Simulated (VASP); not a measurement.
# GdIn (Pm-3m) in VASP: a series of runs

Runs on GdIn. Level: r2SCAN. Tasks: single point.

Everything below comes from runs of VASP 6.6.1. Logs are shortened: lines on timing, memory, paths and dates and some standing lists are left out, and cuts for length are marked.

**1. The cell of the first run**

The structure is cubic, space group Pm-3m (No. 221). The conventional cell has a = 3.725 Å, b = 3.725 Å, c = 3.725 Å, α = 90.00°, β = 90.00°, γ = 90.00°. Gd (site symmetry m-3m) has 8 In at 3.23 Å and 6 Gd at 3.73 Å within 4.2 Å. Within 4.2 Å of In (site symmetry m-3m) lie 8 Gd at 3.23 Å and 6 In at 3.73 Å.

**2. Single point, r2SCAN, collinear spin, ferromagnetic start**

POSCAR

```
GdIn
1.0
    3.7250152044      0.0000000000      0.0000000000
    0.0000000000      3.7250152044      0.0000000000
    0.0000000000      0.0000000000      3.7250152044
Gd In
1 1
Direct
    0.0000000000      0.0000000000      0.0000000000
    0.5000000000      0.5000000000      0.5000000000
```

INCAR.step1

```
SYSTEM = GdIn
ALGO = Normal
EDIFF = 1E-4
ENCUT = 520
GGA = PE
ISMEAR = -1
ISPIN = 2
LASPH = .True.
LCHARG = .False.
LMAXMIX = 6
LREAL = .False.
LWAVE = .True.
MAGMOM = 4.9 0
NBANDS = 26
NELM = 150
PREC = Accurate
SIGMA = 0.1
```

INCAR.step2

```
SYSTEM = GdIn
ALGO = Normal
EDIFF = 1E-6
ENCUT = 520
ISIF = 2
ISMEAR = -1
ISPIN = 2
ISTART = 1
LASPH = .True.
LCHARG = .True.
LELF = .True.
LMAXMIX = 6
LMIXTAU = .True.
LORBIT = 11
LREAL = .False.
LVHAR = .True.
LWAVE = .False.
MAGMOM = 4.9 0
METAGGA = R2SCAN
NBANDS = 26
NELM = 150
PREC = Accurate
SIGMA = 0.1
```

KPOINTS

```
k-points
0
Gamma
  8 8 8
  0 0 0
```

Potentials or basis: VASP PAW PBE potentials, release 64 (Gd, In_d).

Started as:

```bash
$ cat potpaw_PBE.64/Gd/POTCAR potpaw_PBE.64/In_d/POTCAR > POTCAR
$ cp INCAR.step1 INCAR
$ mpirun -np 1 vasp_std > vasp.out
$ cp INCAR.step2 INCAR
$ mpirun -np 1 vasp_std > vasp.out
```

OUTCAR:

```text
SYSTEM = GdIn
   EDIFF = 1E-6
   ENCUT = 520
   ISIF = 2
   ISMEAR = -1
   ISPIN = 2
   ISTART = 1
   LASPH = .True.
   LORBIT = 11
   LREAL = .False.
   METAGGA = R2SCAN
   NELM = 150
   PREC = Accurate

 ion  position               nearest neighbor table
   1  0.000  0.000  0.000-   2 3.23   2 3.23   2 3.23   2 3.23   2 3.23   2 3.23   2 3.23   2 3.23

   2  0.500  0.500  0.500-   1 3.23   1 3.23   1 3.23   1 3.23   1 3.23   1 3.23   1 3.23   1 3.23

  LATTYP: Found a simple cubic cell.
 ALAT       =     3.7250152044

  Lattice vectors:

 A1 = (   3.7250152044,   0.0000000000,   0.0000000000)
 A2 = (   0.0000000000,   3.7250152044,   0.0000000000)
 A3 = (   0.0000000000,   0.0000000000,   3.7250152044)

Analysis of symmetry for initial positions (statically):
=====================================================================
 Subroutine PRICEL returns:
 Original cell was already a primitive cell.

 Routine SETGRP: Setting up the symmetry group for a
 simple cubic supercell.

 Subroutine GETGRP returns: Found 48 space group operations
 (whereof 48 operations were pure point group operations)
 out of a pool of 48 trial point group operations.

The static configuration has the point symmetry O_h .

Analysis of symmetry for dynamics (positions and initial velocities):
=====================================================================
 Subroutine PRICEL returns:
 Original cell was already a primitive cell.

 Routine SETGRP: Setting up the symmetry group for a
 simple cubic supercell.

 Subroutine GETGRP returns: Found 48 space group operations
 (whereof 48 operations were pure point group operations)
 out of a pool of 48 trial point group operations.

The dynamic configuration has the point symmetry O_h .

Analysis of structural, dynamic, and magnetic symmetry:
=====================================================================
 Subroutine PRICEL returns:
 Original cell was already a primitive cell.

 Routine SETGRP: Setting up the symmetry group for a
 simple cubic supercell.

 Subroutine GETGRP returns: Found 48 space group operations
 (whereof 48 operations were pure point group operations)
 out of a pool of 48 trial point group operations.

The overall configuration has the point symmetry O_h .

 Subroutine INISYM returns: Found 48 space group operations
 (whereof 48 operations are pure point group operations),
 and found     1 'primitive' translations

----------------------------------------------------------------------------------------

                                     Primitive cell

  volume of cell :      51.6873

  direct lattice vectors                    reciprocal lattice vectors
     3.725015204  0.000000000  0.000000000     0.268455280  0.000000000  0.000000000
     0.000000000  3.725015204  0.000000000     0.000000000  0.268455280  0.000000000
     0.000000000  0.000000000  3.725015204     0.000000000  0.000000000  0.268455280

  length of vectors
     3.725015204  3.725015204  3.725015204     0.268455280  0.268455280  0.268455280

  position of ions in fractional coordinates (direct lattice)
     0.000000000  0.000000000  0.000000000
     0.500000000  0.500000000  0.500000000

  ion indices of the primitive-cell ions
   primitive index   ion index
                 1           1
                 2           2

----------------------------------------------------------------------------------------

 KPOINTS: k-points

Automatic generation of k-mesh.
 Grid dimensions read from file:
 generate k-points for:    8    8    8

 Generating k-lattice:

  Cartesian coordinates                     Fractional coordinates (reciprocal lattice)
     0.033556910  0.000000000  0.000000000     0.125000000  0.000000000  0.000000000
     0.000000000  0.033556910  0.000000000     0.000000000  0.125000000  0.000000000
     0.000000000  0.000000000  0.033556910     0.000000000  0.000000000  0.125000000

  Length of vectors
     0.033556910  0.033556910  0.033556910

  Shift w.r.t. Gamma in fractional coordinates (k-lattice)
     0.000000000  0.000000000  0.000000000

 Subroutine IBZKPT returns following result:
 ===========================================

 Found     35 irreducible k-points:

 Following reciprocal coordinates:
            Coordinates               Weight
  0.000000  0.000000  0.000000      1.000000
  0.125000  0.000000  0.000000      6.000000
  0.250000  0.000000  0.000000      6.000000
  0.375000  0.000000  0.000000      6.000000
  0.500000  0.000000  0.000000      3.000000
  0.125000  0.125000  0.000000     12.000000
[... 16 lines left out ...]
  0.375000  0.375000  0.125000     24.000000
  0.500000  0.375000  0.125000     24.000000
 [... further k-points ...]
   k-points           NKPTS =     35   k-points in BZ     NKDIM =     35   number of bands    NBANDS=     26
   number of dos      NEDOS =    301   number of ions     NIONS =      2
   total plane-waves  NPLWV =  21952
   dimension x,y,z NGX =    28 NGY =   28 NGZ =   28
   dimension x,y,z NGXF=    56 NGYF=   56 NGZF=   56
   ions per type =               1   1
   NGX,Y,Z   is equivalent  to a cutoff of  12.50, 12.50, 12.50 a.u.
   NGXF,Y,Z  is equivalent  to a cutoff of  24.99, 24.99, 24.99 a.u.
 SYSTEM =  GdIn
   PREC   = accura    normal or accurate (medium, high low for compatibility)
   ISTART =      1    job   : 0-new  1-cont  2-samecut
   ICHARG =      0    charge: 1-file 2-atom 10-const
   ISPIN  =      2    spin polarized calculation?
   LNONCOLLINEAR =      F non collinear calculations
   LSORBIT =      F    spin-orbit coupling
   LASPH  =      T    aspherical Exc in radial PAW
   ENCUT  =  520.0 eV  38.22 Ry    6.18 a.u.   6.93  6.93  6.93*2*pi/ulx,y,z
   NELM   =    150;   NELMIN=  2; NELMDL=  0     # of ELM steps
   EDIFF  = 0.1E-05   stopping-criterion for ELM
   LREAL  =      F    real-space projection
   EDIFFG = 0.1E-04   stopping-criterion for IOM
   NSW    =      0    number of steps for IOM
   IBRION =     -1    ionic relax: 0-MD 1-quasi-New 2-CG
   NFREE  =      0    steps in history (QN), initial steepest desc. (CG)
   ISIF   =      2    stress and relaxation
   ISYM   =      2    0-nonsym 1-usesym 2-fastsym
   POTIM  = 0.5000    time-step for ionic-motion
   TEBEG  =    0.0;   TEEND  =   0.0 temperature during run
   PSTRESS=    0.0 pullay stress
   NELECT =      31.0000    total number of electrons
   NUPDOWN=      -1.0000    fix difference up-down
   EMIN   =  10.00;   EMAX   =-10.00  energy-range for DOS
   EFERMI =   0.00;   METHOD = LEGACY
   ISMEAR =    -1;   SIGMA  =   0.10  broadening in eV -4-tet -1-fermi 0-gaus
   EFERMI_NEDOS =   21; number of points for ismear=-14 and -15
   IALGO  =     38    algorithm
   IMIX   =      4    mixing-type and parameters
     AMIX     =   0.40;   BMIX     =  1.00
     AMIX_MAG =   1.60;   BMIX_MAG =  1.00
  volume/ion in A,a.u.               =      25.84       174.40
  Fermi-wavevector in a.u.,A,eV,Ry     =   1.380598  2.608953 25.933409  1.906052
  Thomas-Fermi vector in A             =   2.505461
   LORBIT       =     11    0 simple, 1 ext, 2 COOP (PROOUT), +10 PAW based schemes
   METAGGA = R2SCAN    functional components
   LHFCALC =     F    Hartree Fock is set to
   AEXX    =    0.0000 exact exchange contribution
   IVDW    =     0    specifies the selected vdW correction
   LEPSILON=     F    determine dielectric tensor
   LRPA    =     F    only Hartree local field effects (RPA)
 spin polarized calculation
  energy-cutoff  :      520.00
  volume of cell :       51.69
 maximum number of plane-waves:      1408
 NGX is ok and might be reduce to    28
   NGX = 13   NGY = 13   NGZ = 13

 number of electron      31.0000000 magnetization       7.4850331

 Free energy of the ion-electron system (eV)
  ---------------------------------------------------
  ext. energy  EPLUGINS =         0.00000000
  ---------------------------------------------------
  free energy    TOTEN  =       -64.78611010 eV

  energy without entropy =      -64.74398211  energy(sigma->0) =      -64.76504610

 E-fermi :   6.1934     XC(G=0): -11.5501

 val. band max:        6.0771354677   @ k =   0.5000   0.3750   0.1250
 cond. band min:       6.2062917229   @ k =   0.1250   0.0000   0.0000
 fundamental gap:      0.1291562552
 Fermi energy:         6.1933645202

 spin component 1

 k-point     1 :       0.0000    0.0000    0.0000
  band No.  band energies     occupation
      1     -41.1550      1.00000
      2     -17.7436      1.00000
      3     -17.7436      1.00000
      4     -17.7436      1.00000
      5      -8.8598      1.00000
      6      -8.8598      1.00000
[... 18 lines left out ...]
     25       9.8737      0.00000
     26      13.3991      0.00000
[... 644 lines left out ...]
      4     -17.7384      1.00000
      5      -8.8555      1.00000
      6      -8.8026      1.00000
[... 18 lines left out ...]
     25      12.5426      0.00000
     26      13.9583      0.00000

 [... further k-points ...]

 spin component 2

 k-point     1 :       0.0000    0.0000    0.0000
  band No.  band energies     occupation
      1     -37.2895      1.00000
      2     -15.0056      1.00000
      3     -15.0056      1.00000
      4     -15.0056      1.00000
      5      -8.8787      1.00000
      6      -8.8787      1.00000
[... 18 lines left out ...]
     25      11.1686      0.00000
     26      14.9863      0.00000
[... 644 lines left out ...]
      4     -14.9910      1.00000
      5      -8.8560      1.00000
      6      -8.8065      1.00000
[... 18 lines left out ...]
     25      14.0650      0.00000
     26      14.8121      0.00000

 [... further k-points ...]
[... 5 lines left out ...]
  --------------------------------------------------------------------------------------
  -------------------------------------------------------------------------------------
  Total        1.1546651      1.1546651      1.1546651     -0.0000000     -0.0000000      0.0000000
  in kB       35.7917112     35.7917112     35.7917112     -0.0000000     -0.0000000      0.0000000
  external PRESSURE =      35.7917112 kB  Pullay stress =       0.0000000 kB

 VOLUME and BASIS-vectors are now :
 -----------------------------------------------------------------------------
  energy-cutoff  :      520.00
  volume of cell :       51.69
      direct lattice vectors                 reciprocal lattice vectors
     3.725015204  0.000000000  0.000000000     0.268455280  0.000000000  0.000000000
     0.000000000  3.725015204  0.000000000     0.000000000  0.268455280  0.000000000
     0.000000000  0.000000000  3.725015204     0.000000000  0.000000000  0.268455280

 POSITION                                       TOTAL-FORCE (eV/Angst)
 -----------------------------------------------------------------------------------
      0.00000      0.00000      0.00000         0.000000      0.000000      0.000000
      1.86251      1.86251      1.86251         0.000000      0.000000      0.000000
 -----------------------------------------------------------------------------------
    total drift:                                0.000000      0.000000      0.000000

  FREE ENERGIE OF THE ION-ELECTRON SYSTEM (eV)
  ---------------------------------------------------
  free  energy   TOTEN  =       -64.7861101040 eV

  energy  without entropy=      -64.7439821056  energy(sigma->0) =      -64.76504610

 total charge

# of ion       s       p       d       f       tot
--------------------------------------------------
    1        2.043   5.629   0.596   6.956  15.225
    2        0.933   0.812   9.823   0.000  11.569
--------------------------------------------------
tot          2.977   6.442  10.419   6.956  26.794

 magnetization (x)

# of ion       s       p       d       f       tot
--------------------------------------------------
    1       -0.002  -0.127   0.233   6.863   6.967
    2       -0.026  -0.050   0.012   0.000  -0.064
--------------------------------------------------
tot         -0.028  -0.177   0.245   6.863   6.902
```

Run time: 5.3 min. Hardware: 1 thread of Intel Xeon 8259CL, shared host; peak memory 0.22 GiB.

What came out:

```yaml
Free_energy: -64.7861 eV
Pressure: 3.6 GPa
Net_moment: 7.49 μB per cell
Site_moments: Gd +6.97; In -0.06 μB
Valence_electrons_inside_the_program's_atomic_spheres: Gd 15.22; In 11.57
```

Caveat: the cell stands under pressure; the PAW data sets were made with another functional, which shifts forces and pressure a little; spin-orbit coupling is left out, which moves the levels of the heavy elements; semilocal functionals describe open f shells poorly, which spoils levels, moments and volumes. The state reached can hang on the start; a lower one may exist.

**3. Single point, r2SCAN, collinear spin, ferromagnetic start**

This run uses another cell than the first one, of 26.59 Å³/atom.

POSCAR

```
GdIn
1.0
    3.7606634490      0.0000000000      0.0000000000
    0.0000000000      3.7606634490      0.0000000000
    0.0000000000      0.0000000000      3.7606634490
Gd In
1 1
Direct
    0.0000000000      0.0000000000      0.0000000000
    0.5000000000      0.5000000000      0.5000000000
```

INCAR.step1

```
ALGO     = Normal         # electronic algorithm
EDIFF    = 1E-4           # SCF threshold, eV
ENCUT    = 520            # plane-wave cutoff, eV
GGA      = PE             # functional
ISMEAR   = -1             # smearing method
ISPIN    = 2              # spin polarisation
LASPH    = True           # aspherical terms in the spheres
LCHARG   = False          # write CHGCAR
LMAXMIX  = 6              # l up to which the mixer works
LREAL    = False          # projectors in reciprocal space
LWAVE    = True           # write WAVECAR
MAGMOM   = 4.9 0          # initial moments
NBANDS   = 26             # bands
NELM     = 150            # most SCF steps
PREC     = Accurate       # precision mode
SIGMA    = 0.1            # smearing width, eV
```

INCAR.step2

```
ALGO     = Normal         # electronic algorithm
EDIFF    = 1E-6           # SCF threshold, eV
ENCUT    = 520            # plane-wave cutoff, eV
ISIF     = 2              # what is computed and relaxed
ISMEAR   = -1             # smearing method
ISPIN    = 2              # spin polarisation
ISTART   = 1            
LASPH    = True           # aspherical terms in the spheres
LCHARG   = False          # write CHGCAR
LMAXMIX  = 6              # l up to which the mixer works
LMIXTAU  = True         
LORBIT   = 11             # projections on sites
LREAL    = False          # projectors in reciprocal space
LWAVE    = False          # write WAVECAR
MAGMOM   = 4.9 0          # initial moments
METAGGA  = R2SCAN         # meta-GGA
NBANDS   = 26             # bands
NELM     = 150            # most SCF steps
PREC     = Accurate       # precision mode
SIGMA    = 0.1            # smearing width, eV
```

KPOINTS

```
k-points
0
Gamma
  8 8 8
```

Potentials or basis: VASP PAW PBE potentials, release 64 (Gd, In_d).

Started as:

```bash
$ cat potpaw_PBE.64/Gd/POTCAR potpaw_PBE.64/In_d/POTCAR > POTCAR
$ cp INCAR.step1 INCAR
$ mpirun -np 1 vasp_std > vasp.out
$ cp INCAR.step2 INCAR
$ mpirun -np 1 vasp_std > vasp.out
```

OUTCAR:

```text
EDIFF = 1E-6
   ENCUT = 520
   ISIF = 2
   ISMEAR = -1
   ISPIN = 2
   ISTART = 1
   LASPH = True
   LORBIT = 11
   LREAL = False
   METAGGA = R2SCAN
   NELM = 150
   PREC = Accurate

 ion  position               nearest neighbor table
   1  0.000  0.000  0.000-   2 3.26   2 3.26   2 3.26   2 3.26   2 3.26   2 3.26   2 3.26   2 3.26

   2  0.500  0.500  0.500-   1 3.26   1 3.26   1 3.26   1 3.26   1 3.26   1 3.26   1 3.26   1 3.26

  LATTYP: Found a simple cubic cell.
 ALAT       =     3.7606634490

  Lattice vectors:

 A1 = (   3.7606634490,   0.0000000000,   0.0000000000)
[... 1609 lines left out ...]
 -----------------------------------------------------------------------------
  energy-cutoff  :      520.00
  volume of cell :       53.19
      direct lattice vectors                 reciprocal lattice vectors
     3.760663449  0.000000000  0.000000000     0.265910527  0.000000000  0.000000000
     0.000000000  3.760663449  0.000000000     0.000000000  0.265910527  0.000000000
     0.000000000  0.000000000  3.760663449     0.000000000  0.000000000  0.265910527

 POSITION                                       TOTAL-FORCE (eV/Angst)
 -----------------------------------------------------------------------------------
      0.00000      0.00000      0.00000         0.000000      0.000000      0.000000
      1.88033      1.88033      1.88033         0.000000      0.000000      0.000000
 -----------------------------------------------------------------------------------
    total drift:                                0.000000      0.000000      0.000000

  FREE ENERGIE OF THE ION-ELECTRON SYSTEM (eV)
  ---------------------------------------------------
  free  energy   TOTEN  =       -64.8109875276 eV

  energy  without entropy=      -64.7691797480  energy(sigma->0) =      -64.79008364

 total charge

# of ion       s       p       d       f       tot
--------------------------------------------------
    1        2.042   5.628   0.582   6.957  15.208
    2        0.931   0.791   9.822   0.000  11.544
--------------------------------------------------
tot          2.973   6.419  10.403   6.957  26.752

 magnetization (x)

# of ion       s       p       d       f       tot
--------------------------------------------------
    1       -0.002  -0.127   0.235   6.865   6.970
    2       -0.025  -0.049   0.012   0.000  -0.063
--------------------------------------------------
tot         -0.027  -0.177   0.246   6.865   6.907
```

OUTCAR.step1:

```text
EDIFF = 1E-4
   ENCUT = 520
   GGA = PE
   ISMEAR = -1
   ISPIN = 2
[... 1635 lines left out ...]
      0.00000      0.00000      0.00000         0.000000      0.000000      0.000000
      1.88033      1.88033      1.88033         0.000000      0.000000      0.000000
 -----------------------------------------------------------------------------------
    total drift:                                0.000000      0.000000      0.000000

  FREE ENERGIE OF THE ION-ELECTRON SYSTEM (eV)
  ---------------------------------------------------
  free  energy   TOTEN  =       -15.2729946472 eV

  energy  without entropy=      -15.2075724385  energy(sigma->0) =      -15.24028354
```

It took 6.9 min on 1 thread of Intel Xeon 8259CL, shared host; peak memory 0.23 GiB.

Results:

```yaml
Free_energy: -64.8110 eV
Pressure: 1.6 GPa
Net_moment: 7.50 μB per cell
Site_moments: Gd +6.97; In -0.06 μB
Valence_electrons_inside_the_program's_atomic_spheres: Gd 15.21; In 11.54
```

Caveat: the PAW data sets were made with another functional, which shifts forces and pressure a little; spin-orbit coupling is left out, which moves the levels of the heavy elements; semilocal functionals describe open f shells poorly, which spoils levels, moments and volumes. The state reached can hang on the start; a lower one may exist.

[end of part 1 of 2]
